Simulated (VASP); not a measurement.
# SrO (Fm-3m): thermal expansion, part 2 of 3

Wanted: volume, bulk modulus and heat capacity of SrO against temperature. The start is a cell from a database of measured crystal structures.

VASP 6.6.1; PBEsol; plane waves and PAW (Sr_sv, O).

So far. Step 10 (Static energy at fixed volume, volume scale 0.98): Little changed from the start: no atom moved by 0.005 Å and no cell edge by 0.1 %.

The database entry behind the starting cell differs from later determinations by our own check (about 0.5 % short), so it need not match the best structure at ambient conditions.

### 11. Force constants in the supercell, volume scale 0.98

System of this step: SrO. The cell holds 54 atoms: 27 Sr and 27 O. Cell: a = 10.818 Å, b = 10.818 Å, c = 10.818 Å, α = 60.0°, β = 60.0°, γ = 60.0°. It derives from SrO, repeated 3×3×3.

INCAR reads:

```
SYSTEM = SrO
PREC = Accurate
ENCUT = 520
EDIFF = 1E-07
NELM = 100
ISMEAR = 0
SIGMA = 0.05
LREAL = .FALSE.
ALGO = Normal
GGA = PS
NBANDS = 264
LWAVE = .FALSE.
LCHARG = .FALSE.
KPAR = 4
IBRION = 6
NSW = 1
NFREE = 2
POTIM = 0.015
ISIF = 0
ADDGRID = .TRUE.
```

POSCAR reads:

```
SrO
1.0
    0.0000000000      7.6491435372      7.6491435372
    7.6491435372      0.0000000000      7.6491435372
    7.6491435372      7.6491435372      0.0000000000
Sr O
27 27
Direct
    0.1666666667      0.1666666667      0.1666666667
    0.1666666667      0.1666666667      0.5000000000
    0.1666666667      0.1666666667      0.8333333333
    0.1666666667      0.5000000000      0.1666666667
    0.1666666667      0.5000000000      0.5000000000
    0.1666666667      0.5000000000      0.8333333333
    0.1666666667      0.8333333333      0.1666666667
    0.1666666667      0.8333333333      0.5000000000
    0.1666666667      0.8333333333      0.8333333333
    0.5000000000      0.1666666667      0.1666666667
    0.5000000000      0.1666666667      0.5000000000
    0.5000000000      0.1666666667      0.8333333333
    0.5000000000      0.5000000000      0.1666666667
    0.5000000000      0.5000000000      0.5000000000
    0.5000000000      0.5000000000      0.8333333333
    0.5000000000      0.8333333333      0.1666666667
    0.5000000000      0.8333333333      0.5000000000
    0.5000000000      0.8333333333      0.8333333333
    0.8333333333      0.1666666667      0.1666666667
    0.8333333333      0.1666666667      0.5000000000
    0.8333333333      0.1666666667      0.8333333333
    0.8333333333      0.5000000000      0.1666666667
    0.8333333333      0.5000000000      0.5000000000
    0.8333333333      0.5000000000      0.8333333333
    0.8333333333      0.8333333333      0.1666666667
    0.8333333333      0.8333333333      0.5000000000
    0.8333333333      0.8333333333      0.8333333333
    0.0000000000      0.0000000000      0.0000000000
    0.0000000000      0.0000000000      0.3333333333
    0.0000000000      0.0000000000      0.6666666667
    0.0000000000      0.3333333333      0.0000000000
    0.0000000000      0.3333333333      0.3333333333
    0.0000000000      0.3333333333      0.6666666667
    0.0000000000      0.6666666667      0.0000000000
    0.0000000000      0.6666666667      0.3333333333
    0.0000000000      0.6666666667      0.6666666667
    0.3333333333      0.0000000000      0.0000000000
    0.3333333333      0.0000000000      0.3333333333
    0.3333333333      0.0000000000      0.6666666667
    0.3333333333      0.3333333333      0.0000000000
    0.3333333333      0.3333333333      0.3333333333
    0.3333333333      0.3333333333      0.6666666667
    0.3333333333      0.6666666667      0.0000000000
    0.3333333333      0.6666666667      0.3333333333
    0.3333333333      0.6666666667      0.6666666667
    0.6666666667      0.0000000000      0.0000000000
    0.6666666667      0.0000000000      0.3333333333
    0.6666666667      0.0000000000      0.6666666667
    0.6666666667      0.3333333333      0.0000000000
    0.6666666667      0.3333333333      0.3333333333
    0.6666666667      0.3333333333      0.6666666667
    0.6666666667      0.6666666667      0.0000000000
    0.6666666667      0.6666666667      0.3333333333
    0.6666666667      0.6666666667      0.6666666667
```

KPOINTS reads:

```
Automatic mesh
0
Gamma
2 2 2
0 0 0
```

The projector-augmented-wave data sets are Sr_sv and O (PBE family, release 64).

Run with:

```sh
$ mpirun -np 12 vasp_std
```

It took 14 min on 12 MPI ranks of AMD EPYC 9R45, shared host; peak memory 15 GiB.

Table of vibrational free energy by temperature:

```
temperature (K)  vibrational free energy (meV/atom)
              0                                41.8
             40                                41.7
             80                                40.5
            120                                37.5
            160                                32.5
            200                                25.7
            240                                17.2
            280                                7.31
            360                               -16.3
            400                               -29.8
            440                               -44.3
            480                               -59.6
            520                               -75.8
            560                               -92.7
            600                                -110
            640                                -129
            680                                -148
            720                                -167
            760                                -187
            800                                -208
            840                                -229
            880                                -251
            960                                -295
           1000                                -318
           1040                                -342
           1080                                -366
           1120                                -390
           1160                                -414
           1200                                -439
           1240                                -464
```

### 12. Static energy at fixed volume, volume scale 1.06

System of this step: SrO. It takes space group Fm-3m (No. 225, cubic). The conventional cell has a = 5.235 Å, b = 5.235 Å, c = 5.235 Å, α = 90.00°, β = 90.00°, γ = 90.00°. Nearest to Sr lie 6 O at 2.62 Å. O has 6 Sr at 2.62 Å nearest. Farther neighbours and most contacts between anions are not listed.

INCAR reads:

```
SYSTEM = SrO
PREC = Accurate
ENCUT = 520
EDIFF = 1E-08
NELM = 100
ISMEAR = 0
SIGMA = 0.05
LREAL = .FALSE.
ALGO = Normal
GGA = PS
NBANDS = 14
LORBIT = 11
LWAVE = .FALSE.
LCHARG = .FALSE.
KPAR = 12
IBRION = 2
NSW = 30
ISIF = 4
EDIFFG = -0.002
```

POSCAR reads:

```
SrO
1.0
    0.0000000000      2.6172878298      2.6172878298
    2.6172878298      0.0000000000      2.6172878298
    2.6172878298      2.6172878298      0.0000000000
Sr O
1 1
Direct
    0.5000000000      0.5000000000      0.5000000000
    0.0000000000      0.0000000000      0.0000000000
```

KPOINTS reads:

```
Automatic mesh
0
Gamma
11 11 11
0 0 0
```

Run with:

```sh
$ mpirun -np 12 vasp_std
```

It took 4.2 s on 12 MPI ranks; peak memory 1.9 GiB.

### 13. Force constants in the supercell, volume scale 1.06

System of this step: SrO. The cell holds 54 atoms: 27 Sr and 27 O. Its edges and angles: a = 11.104 Å, b = 11.104 Å, c = 11.104 Å, α = 60.0°, β = 60.0°, γ = 60.0°. It derives from SrO, repeated 3×3×3.

INCAR reads:

```
SYSTEM = SrO
PREC = Accurate
ENCUT = 520
EDIFF = 1E-07
NELM = 100
ISMEAR = 0
SIGMA = 0.05
LREAL = .FALSE.
ALGO = Normal
GGA = PS
NBANDS = 264
LWAVE = .FALSE.
LCHARG = .FALSE.
KPAR = 4
IBRION = 6
NSW = 1
NFREE = 2
POTIM = 0.015
ISIF = 0
ADDGRID = .TRUE.
```

POSCAR reads:

```
SrO
1.0
    0.0000000000      7.8518634894      7.8518634894
    7.8518634894      0.0000000000      7.8518634894
    7.8518634894      7.8518634894      0.0000000000
Sr O
27 27
Direct
    0.1666666667      0.1666666667      0.1666666667
    0.1666666667      0.1666666667      0.5000000000
    0.1666666667      0.1666666667      0.8333333333
    0.1666666667      0.5000000000      0.1666666667
    0.1666666667      0.5000000000      0.5000000000
    0.1666666667      0.5000000000      0.8333333333
    0.1666666667      0.8333333333      0.1666666667
    0.1666666667      0.8333333333      0.5000000000
    0.1666666667      0.8333333333      0.8333333333
    0.5000000000      0.1666666667      0.1666666667
    0.5000000000      0.1666666667      0.5000000000
    0.5000000000      0.1666666667      0.8333333333
    0.5000000000      0.5000000000      0.1666666667
    0.5000000000      0.5000000000      0.5000000000
    0.5000000000      0.5000000000      0.8333333333
    0.5000000000      0.8333333333      0.1666666667
    0.5000000000      0.8333333333      0.5000000000
    0.5000000000      0.8333333333      0.8333333333
    0.8333333333      0.1666666667      0.1666666667
    0.8333333333      0.1666666667      0.5000000000
    0.8333333333      0.1666666667      0.8333333333
    0.8333333333      0.5000000000      0.1666666667
    0.8333333333      0.5000000000      0.5000000000
    0.8333333333      0.5000000000      0.8333333333
    0.8333333333      0.8333333333      0.1666666667
    0.8333333333      0.8333333333      0.5000000000
    0.8333333333      0.8333333333      0.8333333333
    0.0000000000      0.0000000000      0.0000000000
    0.0000000000      0.0000000000      0.3333333333
    0.0000000000      0.0000000000      0.6666666667
    0.0000000000      0.3333333333      0.0000000000
    0.0000000000      0.3333333333      0.3333333333
    0.0000000000      0.3333333333      0.6666666667
    0.0000000000      0.6666666667      0.0000000000
    0.0000000000      0.6666666667      0.3333333333
    0.0000000000      0.6666666667      0.6666666667
    0.3333333333      0.0000000000      0.0000000000
    0.3333333333      0.0000000000      0.3333333333
    0.3333333333      0.0000000000      0.6666666667
    0.3333333333      0.3333333333      0.0000000000
    0.3333333333      0.3333333333      0.3333333333
    0.3333333333      0.3333333333      0.6666666667
    0.3333333333      0.6666666667      0.0000000000
    0.3333333333      0.6666666667      0.3333333333
    0.3333333333      0.6666666667      0.6666666667
    0.6666666667      0.0000000000      0.0000000000
    0.6666666667      0.0000000000      0.3333333333
    0.6666666667      0.0000000000      0.6666666667
    0.6666666667      0.3333333333      0.0000000000
    0.6666666667      0.3333333333      0.3333333333
    0.6666666667      0.3333333333      0.6666666667
    0.6666666667      0.6666666667      0.0000000000
    0.6666666667      0.6666666667      0.3333333333
    0.6666666667      0.6666666667      0.6666666667
```

KPOINTS reads:

```
Automatic mesh
0
Gamma
2 2 2
0 0 0
```

Run with:

```sh
$ mpirun -np 12 vasp_std
```

Run time: 17 min. Hardware: 12 MPI ranks; peak memory 16 GiB.

Table of vibrational free energy by temperature:

temperature (K), vibrational free energy (meV/atom) and a bar from the least value:
```
        0         37 ##############################
       40         36 ##############################
      120         31 ##############################
      160         25 #############################
      240          8 ############################
      280         -4 ############################
      360        -30 ##########################
      400        -45 ##########################
      480        -77 ########################
      520        -95 #######################
      600       -132 #####################
      640       -152 ####################
      720       -193 #################
      760       -214 ################
      840       -259 ##############
      880       -282 ############
      960       -330 ##########
     1000       -354 ########
     1080       -404 ######
     1120       -429 ####
     1200       -482 #
     1240       -508
```

### 14. Static energy at fixed volume, volume scale 1.08

System of this step: SrO. Symmetry: Fm-3m, No. 225, cubic system. Conventional cell: a = 5.267 Å, b = 5.267 Å, c = 5.267 Å, α = 90.00°, β = 90.00°, γ = 90.00°. Nearest to Sr lie 6 O at 2.63 Å. Nearest to O lie 6 Sr at 2.63 Å. Farther neighbours and most contacts between anions are not listed.

INCAR reads:

```
SYSTEM = SrO
PREC = Accurate
ENCUT = 520
EDIFF = 1E-08
NELM = 100
ISMEAR = 0
SIGMA = 0.05
LREAL = .FALSE.
ALGO = Normal
GGA = PS
NBANDS = 14
LORBIT = 11
LWAVE = .FALSE.
LCHARG = .FALSE.
KPAR = 12
IBRION = 2
NSW = 30
ISIF = 4
EDIFFG = -0.002
```

POSCAR reads:

```
SrO
1.0
    0.0000000000      2.6336463034      2.6336463034
    2.6336463034      0.0000000000      2.6336463034
    2.6336463034      2.6336463034      0.0000000000
Sr O
1 1
Direct
    0.5000000000      0.5000000000      0.5000000000
    0.0000000000      0.0000000000      0.0000000000
```

KPOINTS reads:

```
Automatic mesh
0
Gamma
11 11 11
0 0 0
```

Run with:

```sh
$ mpirun -np 12 vasp_std
```

The job ended after 3.8 s (12 MPI ranks; peak memory 1.9 GiB).

### 15. Comparing the runs

Times are for 12 MPI ranks of AMD EPYC 9R45, shared host. The series side by side:

```
no.  volume scale  energy at zero smearing (eV)  pressure (GPa)   time  memory (GiB)
  1          0.98                        -12.64           1.986  3.8 s           1.9
  2             1                        -12.64        -4.36e-6  3.8 s           1.9
  3          1.02                        -12.64          -1.777  3.8 s           1.8
  4          1.04                        -12.63          -3.366    4 s           1.9
  5          1.06                        -12.61          -4.788  4.2 s           1.9
  6          1.08                        -12.59          -6.060  3.8 s           1.9
```

### 16. Force constants in the supercell, volume scale 1.08

System of this step: SrO. The cell holds 54 atoms: 27 Sr and 27 O. Its edges and angles: a = 11.174 Å, b = 11.174 Å, c = 11.174 Å, α = 60.0°, β = 60.0°, γ = 60.0°. It derives from SrO, repeated 3×3×3.

INCAR reads:

```
SYSTEM = SrO
PREC = Accurate
ENCUT = 520
EDIFF = 1E-07
NELM = 100
ISMEAR = 0
SIGMA = 0.05
LREAL = .FALSE.
ALGO = Normal
GGA = PS
NBANDS = 264
LWAVE = .FALSE.
LCHARG = .FALSE.
KPAR = 4
IBRION = 6
NSW = 1
NFREE = 2
POTIM = 0.015
ISIF = 0
ADDGRID = .TRUE.
```

POSCAR reads:

```
SrO
1.0
    0.0000000000      7.9009389102      7.9009389102
    7.9009389102      0.0000000000      7.9009389102
    7.9009389102      7.9009389102      0.0000000000
Sr O
27 27
Direct
    0.1666666667      0.1666666667      0.1666666667
    0.1666666667      0.1666666667      0.5000000000
    0.1666666667      0.1666666667      0.8333333333
    0.1666666667      0.5000000000      0.1666666667
    0.1666666667      0.5000000000      0.5000000000
    0.1666666667      0.5000000000      0.8333333333
    0.1666666667      0.8333333333      0.1666666667
    0.1666666667      0.8333333333      0.5000000000
    0.1666666667      0.8333333333      0.8333333333
    0.5000000000      0.1666666667      0.1666666667
    0.5000000000      0.1666666667      0.5000000000
    0.5000000000      0.1666666667      0.8333333333
    0.5000000000      0.5000000000      0.1666666667
    0.5000000000      0.5000000000      0.5000000000
    0.5000000000      0.5000000000      0.8333333333
    0.5000000000      0.8333333333      0.1666666667
    0.5000000000      0.8333333333      0.5000000000
    0.5000000000      0.8333333333      0.8333333333
    0.8333333333      0.1666666667      0.1666666667
    0.8333333333      0.1666666667      0.5000000000
    0.8333333333      0.1666666667      0.8333333333
    0.8333333333      0.5000000000      0.1666666667
    0.8333333333      0.5000000000      0.5000000000
    0.8333333333      0.5000000000      0.8333333333
    0.8333333333      0.8333333333      0.1666666667
    0.8333333333      0.8333333333      0.5000000000
    0.8333333333      0.8333333333      0.8333333333
    0.0000000000      0.0000000000      0.0000000000
    0.0000000000      0.0000000000      0.3333333333
    0.0000000000      0.0000000000      0.6666666667
    0.0000000000      0.3333333333      0.0000000000
    0.0000000000      0.3333333333      0.3333333333
    0.0000000000      0.3333333333      0.6666666667
    0.0000000000      0.6666666667      0.0000000000
    0.0000000000      0.6666666667      0.3333333333
    0.0000000000      0.6666666667      0.6666666667
    0.3333333333      0.0000000000      0.0000000000
    0.3333333333      0.0000000000      0.3333333333
    0.3333333333      0.0000000000      0.6666666667
    0.3333333333      0.3333333333      0.0000000000
    0.3333333333      0.3333333333      0.3333333333
    0.3333333333      0.3333333333      0.6666666667
    0.3333333333      0.6666666667      0.0000000000
    0.3333333333      0.6666666667      0.3333333333
    0.3333333333      0.6666666667      0.6666666667
    0.6666666667      0.0000000000      0.0000000000
    0.6666666667      0.0000000000      0.3333333333
    0.6666666667      0.0000000000      0.6666666667
    0.6666666667      0.3333333333      0.0000000000
    0.6666666667      0.3333333333      0.3333333333
    0.6666666667      0.3333333333      0.6666666667
    0.6666666667      0.6666666667      0.0000000000
    0.6666666667      0.6666666667      0.3333333333
    0.6666666667      0.6666666667      0.6666666667
```

KPOINTS reads:

```
Automatic mesh
0
Gamma
2 2 2
0 0 0
```

Run with:

```sh
$ mpirun -np 12 vasp_std
```

Elapsed: 17 min, on 12 MPI ranks; peak memory 17 GiB.

### 17. Side by side

Times are for 12 MPI ranks of AMD EPYC 9R45, shared host. The series side by side:

```
no.  volume scale  free energy 300 (meV/atom)  zero point energy (meV/atom)  highest frequency (cm⁻¹)    time  memory (GiB)
  1          0.98                       1.841                         41.78                     479.0  14 min            15
  2             1                     -0.9454                         40.43                     468.6  15 min            17
  3          1.02                      -3.763                         39.12                     458.7  15 min            16
  4          1.04                      -6.663                         37.84                     449.0  16 min            16
  5          1.06                      -9.693                         36.56                     439.6  17 min            16
  6          1.08                      -12.77                         35.33                     430.8  17 min            17
```

[end of part 2 of 3]

[Lines on the potential files, build, host, timing and source positions are cut from VASP's logs without a mark.]

[Logs are printed without paths, hosts, clocks, repeated set-up lines and the standing remarks that a program may print on its own settings, such as how far it seeks lower states.]

[Hosts, paths, dates, database ids (printed as entryN), source tags and the programs' standing remarks are cut or masked in the printed files.]

[In band tables of VASP the shares of atoms and orbitals are scaled to a sum of 1 inside the atoms' spheres.]
